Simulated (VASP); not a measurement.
Here is a VASP 6.6.1 calculation.

File INCAR:

```
SYSTEM = K7Be2P4
ALGO = Fast
EDIFF = 1E-6
ENCUT = 520
GGA = PE
ISIF = 2
ISMEAR = 1
LASPH = .TRUE.
LCHARG = .FALSE.
LREAL = .FALSE.
LWAVE = .FALSE.
NBANDS = 56
NELM = 60
PREC = Accurate
SIGMA = 0.15
```

Contents of KPOINTS:

```
k-points
0
G
  3 2 2
  0 0 0
```

The input POSCAR:

```
K7Be2P4
1.0
    5.6175939400      0.0000000000      0.0000000000
   -5.6175939400      9.7299581100     -0.0000019300
    0.0000000000     -3.2433177000      8.4216966400
P K Be
4 7 2
Direct
    0.1178083457      0.0909975791      0.2602041215
    0.8755829332      0.4067815161      0.7482313902
    0.0994359402      0.5612391655      0.2145042929
    0.9250928601      0.9490922807      0.7945296676
    0.3936109718      0.3748401242      0.1113614944
    0.5982971312      0.1146382856      0.8709408015
    0.1802687587      0.2036750428      0.6296292327
    0.8225289105      0.3065115495      0.3755020784
    0.4028093413      0.8760005382      0.1556827260
    0.6008381768      0.6277098235      0.8356684540
   -0.0843607398      0.7551499209      0.4605013245
    0.0173539646      0.0150848436      0.0270922878
   -0.0090914794      0.4888633443     -0.0189858485
```

Potentials or basis: VASP PAW PBE potentials, release 64 (P, K_sv, Be).

Run with:

```sh
$ cat potpaw_PBE.64/P/POTCAR potpaw_PBE.64/K_sv/POTCAR potpaw_PBE.64/Be/POTCAR > POTCAR
$ mpirun -np 1 vasp_std > vasp.out
```

Estimate the pressure.

0.4 GPa.

What does it give for the largest force?

0.213 eV/Å.

Estimate the band gap on the k mesh.

none (metal or under the smearing width).

Stress tensor (GPa, compression positive):
```
-0.16  0.01 -0.21
 0.01  0.03  0.03
-0.21  0.03  1.23
```

Caveat: the k mesh is coarse (spacing up to 0.44 Å⁻¹), so the values aren't converged.

Timing: the PBE single point behind this (13 atoms in its input) took 5.5 min of wall time on one MPI rank of Intel Xeon 6975P-C (Granite Rapids). The host was shared, so the time is rough.
